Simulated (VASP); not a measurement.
# O (C2/m) in VASP: single point with PBE

Aim: the single point of O with PBE.

All numbers are computed with VASP 6.6.1; they aren't measurements. Logs are shortened: lines on timing, memory, paths and dates and some standing lists are left out, and cuts for length are marked.

## Step 1: The cell of the first run

The structure is monoclinic, space group C2/m (No. 12). The conventional cell has a = 5.339 Å, b = 3.023 Å, c = 3.146 Å, α = 90.00°, β = 124.59°, γ = 90.00°. Within 2.4 Å of O (site symmetry m) lie 4 O at 1.80 to 1.94 Å.

## Step 2: Single point, PBE (strained and its atoms moved)

The input, INCAR:

```
SYSTEM = O
PREC = Accurate
ENCUT = 520
EDIFF = 1E-6
ISMEAR = 0
SIGMA = 0.1
LREAL = .False.
LASPH = .True.
NELM = 100
ALGO = Fast
ISIF = 2
LWAVE = .False.
LCHARG = .False.
GGA = PE
NBANDS = 13
```

The input, KPOINTS:

```
regular mesh
0
Gamma
  14 14 14
  0 0 0
```

The input, POSCAR:

```
O
1.0
    0.0640402650      2.2187672416      2.2018996871
    2.2246936797      0.0412462724      2.2246936797
    2.2018996871      2.2187672416      0.0640402650
O
2
Direct
    0.2372030492      0.2701745809      0.2372030492
    0.0127969508     -0.0201745809      0.0127969508
```

Potentials or basis: VASP PAW PBE potentials, release 64 (O).

Run with:

```bash
$ cat potpaw_PBE.64/O/POTCAR > POTCAR
$ mpirun -np 1 vasp_std > vasp.out
```

OUTCAR:

```text
SYSTEM = O
   PREC = Accurate
   ENCUT = 520
   EDIFF = 1E-6
   ISMEAR = 0
   LREAL = .False.
   LASPH = .True.
   NELM = 100
   ISIF = 2
   GGA = PE

 ion  position               nearest neighbor table
   1  0.237  0.270  0.237-   2 1.80   2 1.92   2 1.94   2 1.94
   2  0.013  0.980  0.013-   1 1.80   1 1.92   1 1.94   1 1.94

  LATTYP: Found a base centered monoclinic cell.
 ALAT       =     5.3386585812
 B/A-ratio  =     0.5663201239
 C/A-ratio  =     0.5893732071
 COS(beta)  =    -0.5676531467

  Lattice vectors:

 A1 = (  -0.0227939926,   2.1775209692,  -2.1606534147)
 A2 = (  -2.1606534147,   2.1775209692,  -0.0227939926)
 A3 = (   2.2246936797,   0.0412462724,   2.2246936797)

Analysis of symmetry for initial positions (statically):
=====================================================================
 Subroutine PRICEL returns:
 Original cell was already a primitive cell.

 Routine SETGRP: Setting up the symmetry group for a
 base centered monoclinic supercell.

 Subroutine GETGRP returns: Found  4 space group operations
 (whereof  2 operations were pure point group operations)
 out of a pool of  4 trial point group operations.

The static configuration has the point symmetry C_1h.
 The point group associated with its full space group is C_2h.

Analysis of symmetry for dynamics (positions and initial velocities):
=====================================================================
 Subroutine PRICEL returns:
 Original cell was already a primitive cell.

 Routine SETGRP: Setting up the symmetry group for a
 base centered monoclinic supercell.

 Subroutine GETGRP returns: Found  4 space group operations
 (whereof  2 operations were pure point group operations)
 out of a pool of  4 trial point group operations.

The dynamic configuration has the point symmetry C_1h.
 The point group associated with its full space group is C_2h.

 Subroutine INISYM returns: Found  4 space group operations
 (whereof  2 operations are pure point group operations),
 and found     1 'primitive' translations

----------------------------------------------------------------------------------------

                                     Primitive cell

  volume of cell :      20.9055

  direct lattice vectors                    reciprocal lattice vectors
     0.064040265  2.218767242  2.201899687    -0.235987789  0.227504187  0.231769815
     2.224693680  0.041246272  2.224693680     0.226898131 -0.231722161  0.226898131
     2.201899687  2.218767242  0.064040265     0.231769815  0.227504187 -0.235987789

  length of vectors
     3.126562243  3.146462330  3.126562243     0.401454404  0.395803845  0.401454404

  position of ions in fractional coordinates (direct lattice)
     0.237203049  0.270174581  0.237203049
     0.012796951  0.979825419  0.012796951

  ion indices of the primitive-cell ions
   primitive index   ion index
                 1           1
                 2           2

----------------------------------------------------------------------------------------

 KPOINTS: regular mesh

Automatic generation of k-mesh.
 Grid dimensions read from file:
 generate k-points for:   14   14   14

 Generating k-lattice:

  Cartesian coordinates                     Fractional coordinates (reciprocal lattice)
    -0.016856271  0.016250299  0.016554987     0.071428571  0.000000000  0.000000000
     0.016207009 -0.016551583  0.016207009     0.000000000  0.071428571  0.000000000
     0.016554987  0.016250299 -0.016856271     0.000000000  0.000000000  0.071428571

  Length of vectors
     0.028675315  0.028271703  0.028675315

  Shift w.r.t. Gamma in fractional coordinates (k-lattice)
     0.000000000  0.000000000  0.000000000

 Subroutine IBZKPT returns following result:
 ===========================================

 Found    744 irreducible k-points:

 Following reciprocal coordinates:
            Coordinates               Weight
  0.000000  0.000000  0.000000      1.000000
  0.071429 -0.000000 -0.000000      4.000000
  0.142857  0.000000 -0.000000      4.000000
  0.214286  0.000000 -0.000000      4.000000
  0.285714 -0.000000 -0.000000      4.000000
  0.357143  0.000000 -0.000000      4.000000
[... 16 lines left out ...]
  0.000000  0.142857  0.000000      2.000000
  0.071429  0.142857 -0.000000      4.000000
 [... further k-points ...]
   k-points           NKPTS =    744   k-points in BZ     NKDIM =    744   number of bands    NBANDS=     13
   number of dos      NEDOS =    301   number of ions     NIONS =      2
   total plane-waves  NPLWV =  13824
   dimension x,y,z NGX =    24 NGY =   24 NGZ =   24
   dimension x,y,z NGXF=    48 NGYF=   48 NGZF=   48
   ions per type =               2
   NGX,Y,Z   is equivalent  to a cutoff of  12.76, 12.68, 12.76 a.u.
   NGXF,Y,Z  is equivalent  to a cutoff of  25.52, 25.36, 25.52 a.u.
 SYSTEM =  O
   PREC   = accura    normal or accurate (medium, high low for compatibility)
   ISTART =      0    job   : 0-new  1-cont  2-samecut
   ICHARG =      2    charge: 1-file 2-atom 10-const
   ISPIN  =      1    spin polarized calculation?
   LNONCOLLINEAR =      F non collinear calculations
   LSORBIT =      F    spin-orbit coupling
   LASPH  =      T    aspherical Exc in radial PAW
   ENCUT  =  520.0 eV  38.22 Ry    6.18 a.u.   5.81  5.85  5.81*2*pi/ulx,y,z
   NELM   =    100;   NELMIN=  2; NELMDL= -5     # of ELM steps
   EDIFF  = 0.1E-05   stopping-criterion for ELM
   LREAL  =      F    real-space projection
   EDIFFG = 0.1E-04   stopping-criterion for IOM
   NSW    =      0    number of steps for IOM
   IBRION =     -1    ionic relax: 0-MD 1-quasi-New 2-CG
   NFREE  =      0    steps in history (QN), initial steepest desc. (CG)
   ISIF   =      2    stress and relaxation
   ISYM   =      2    0-nonsym 1-usesym 2-fastsym
   POTIM  = 0.5000    time-step for ionic-motion
   TEBEG  =    0.0;   TEEND  =   0.0 temperature during run
   PSTRESS=    0.0 pullay stress
   NELECT =      12.0000    total number of electrons
   NUPDOWN=      -1.0000    fix difference up-down
   EMIN   =  10.00;   EMAX   =-10.00  energy-range for DOS
   EFERMI =   0.00;   METHOD = LEGACY
   ISMEAR =     0;   SIGMA  =   0.10  broadening in eV -4-tet -1-fermi 0-gaus
   EFERMI_NEDOS =   21; number of points for ismear=-14 and -15
   IALGO  =     68    algorithm
   IMIX   =      4    mixing-type and parameters
     AMIX     =   0.40;   BMIX     =  1.00
     AMIX_MAG =   1.60;   BMIX_MAG =  1.00
  volume/ion in A,a.u.               =      10.45        70.54
  Fermi-wavevector in a.u.,A,eV,Ry     =   1.360552  2.571071 25.185781  1.851103
  Thomas-Fermi vector in A             =   2.487205
   LORBIT       =      0    0 simple, 1 ext, 2 COOP (PROOUT), +10 PAW based schemes
   GGA     = PE    functional components
   LHFCALC =     F    Hartree Fock is set to
   AEXX    =    0.0000 exact exchange contribution
   IVDW    =     0    specifies the selected vdW correction
   LEPSILON=     F    determine dielectric tensor
   LRPA    =     F    only Hartree local field effects (RPA)
 non-spin polarized calculation
 RMM-DIIS sequential band-by-band and
 Gauss-broadening in eV      SIGMA  =   0.10
  energy-cutoff  :      520.00
  volume of cell :       20.91
 maximum number of plane-waves:       582
   NGX = 11   NGY = 11   NGZ = 11

 number of electron      12.0000001 magnetization

 Free energy of the ion-electron system (eV)
  ---------------------------------------------------
  ext. energy  EPLUGINS =         0.00000000
  ---------------------------------------------------
  free energy    TOTEN  =        -6.33037448 eV

  energy without entropy =       -6.32496826  energy(sigma->0) =       -6.32767137

 E-fermi :   0.5538     XC(G=0): -10.0472

 val. band max:        0.5508406149   @ k =   0.0714   0.2143   0.0000
 cond. band min:       0.5584230461   @ k =   0.5000   0.4286   0.5000
 fundamental gap:      0.0075824312
 Fermi energy:         0.5538070052

 k-point     1 :       0.0000    0.0000    0.0000
  band No.  band energies     occupation
      1     -20.9991      2.00000
      2     -12.8982      2.00000
      3      -4.1419      2.00000
      4      -2.9693      2.00000
      5      -2.4574      2.00000
      6      -0.4769      2.00000
      7      -0.2658      2.00000
      8       0.7100      0.02717
      9      10.5811      0.00000
     10      24.0057      0.00000
     11      24.2517      0.00000
     12      24.7232      0.00000
     13      25.1440      0.00000

 k-point     2 :       0.0714   -0.0000   -0.0000
  band No.  band energies     occupation
      1     -20.9406      2.00000
      2     -12.9976      2.00000
      3      -4.1875      2.00000
      4      -3.0310      2.00000
      5      -2.5871      2.00000
      6      -0.4033      2.00000
      7      -0.1732      2.00000
      8       0.7696      0.00227
      9      10.7627      0.00000
     10      23.1794      0.00000
     11      23.5775      0.00000
     12      23.7282      0.00000
     13      25.7609      0.00000

 k-point     3 :       0.1429    0.0000   -0.0000
  band No.  band energies     occupation
      1     -20.7691      2.00000
      2     -13.2813      2.00000
      3      -4.3092      2.00000
      4      -3.2183      2.00000
      5      -2.8973      2.00000
      6      -0.2185      2.00000
      7       0.0847      2.00000
      8       0.9304      0.00000
      9      11.2554      0.00000
     10      22.0737      0.00000
     11      22.3764      0.00000
     12      22.7772      0.00000
     13      26.9063      0.00000
[... 305 lines left out ...]
 k-point    23 :       0.0000    0.1429    0.0000
  band No.  band energies     occupation
      1     -20.7331      2.00000
      2     -13.4683      2.00000
      3      -4.0308      2.00000
      4      -3.2946      2.00000
      5      -2.8133      2.00000
      6      -0.0923      2.00000
      7       0.1069      2.00000
      8       0.8052      0.00038
      9      11.1476      0.00000
     10      21.8715      0.00000
     11      22.5873      0.00000
     12      22.6041      0.00000
     13      26.7588      0.00000

 k-point    24 :       0.0714    0.1429   -0.0000
  band No.  band energies     occupation
      1     -20.7640      2.00000
      2     -13.3882      2.00000
      3      -4.0697      2.00000
      4      -3.3747      2.00000
      5      -2.6387      2.00000
      6      -0.3635      2.00000
      7       0.2153      2.00000
      8       0.8352      0.00007
      9      11.1242      0.00000
     10      21.0468      0.00000
     11      23.1003      0.00000
     12      24.0656      0.00000
     13      26.4506      0.00000

 [... further k-points ...]

------------------------ aborting loop because EDIFF is reached ----------------------------------------

  FORCE on cell =-STRESS in cart. coord.  units (eV):
  Direction    XX          YY          ZZ          XY          YZ          ZX
  --------------------------------------------------------------------------------------
  -------------------------------------------------------------------------------------
  Total       -0.1079901      0.3545573     -0.1079901      1.1122715      1.1122715     -2.1176445
  in kB       -8.2762674     27.1729656     -8.2762674     85.2435277     85.2435284   -162.2944494
  external PRESSURE =       3.5401436 kB  Pullay stress =       0.0000000 kB

 VOLUME and BASIS-vectors are now :
 -----------------------------------------------------------------------------
  energy-cutoff  :      520.00
  volume of cell :       20.91
      direct lattice vectors                 reciprocal lattice vectors
     0.064040265  2.218767242  2.201899687    -0.235987789  0.227504187  0.231769815
     2.224693680  0.041246272  2.224693680     0.226898131 -0.231722161  0.226898131
     2.201899687  2.218767242  0.064040265     0.231769815  0.227504187 -0.235987789

 POSITION                                       TOTAL-FORCE (eV/Angst)
 -----------------------------------------------------------------------------------
      1.13854      1.06374      1.13854         1.566740     -1.938366      1.566740
      2.20881      0.09720      2.20881        -1.566740      1.938366     -1.566740
 -----------------------------------------------------------------------------------
    total drift:                               -0.000000      0.000000     -0.000000

  FREE ENERGIE OF THE ION-ELECTRON SYSTEM (eV)
  ---------------------------------------------------
  free  energy   TOTEN  =        -6.3303744759 eV

  energy  without entropy=       -6.3249682619  energy(sigma->0) =       -6.32767137
```

Wall time 42 s (1 thread of Intel Xeon 6975P-C (Granite Rapids), shared host); peak memory 0.25 GiB.

Results:

- Free energy: -6.3304 eV
- Pressure: 0.4 GPa
- Largest force: 2.944 eV/Å
- Band gap on the k mesh: zero (bands 6 and 7 overlap by 1.25 eV)

Forces in eV/Å, atoms in the order of the input:
```
O    1.567 -1.938  1.567
O   -1.567  1.938 -1.567
```

Stress tensor (GPa, compression positive):
```
 -0.83   8.52 -16.23
  8.52   2.72   8.52
-16.23   8.52  -0.83
```

Caveat: the cell differs from its parent crystal (strained and its atoms moved); forces of over 1 eV/Å act on the atoms, so gaps and moduli don't describe the material at rest.
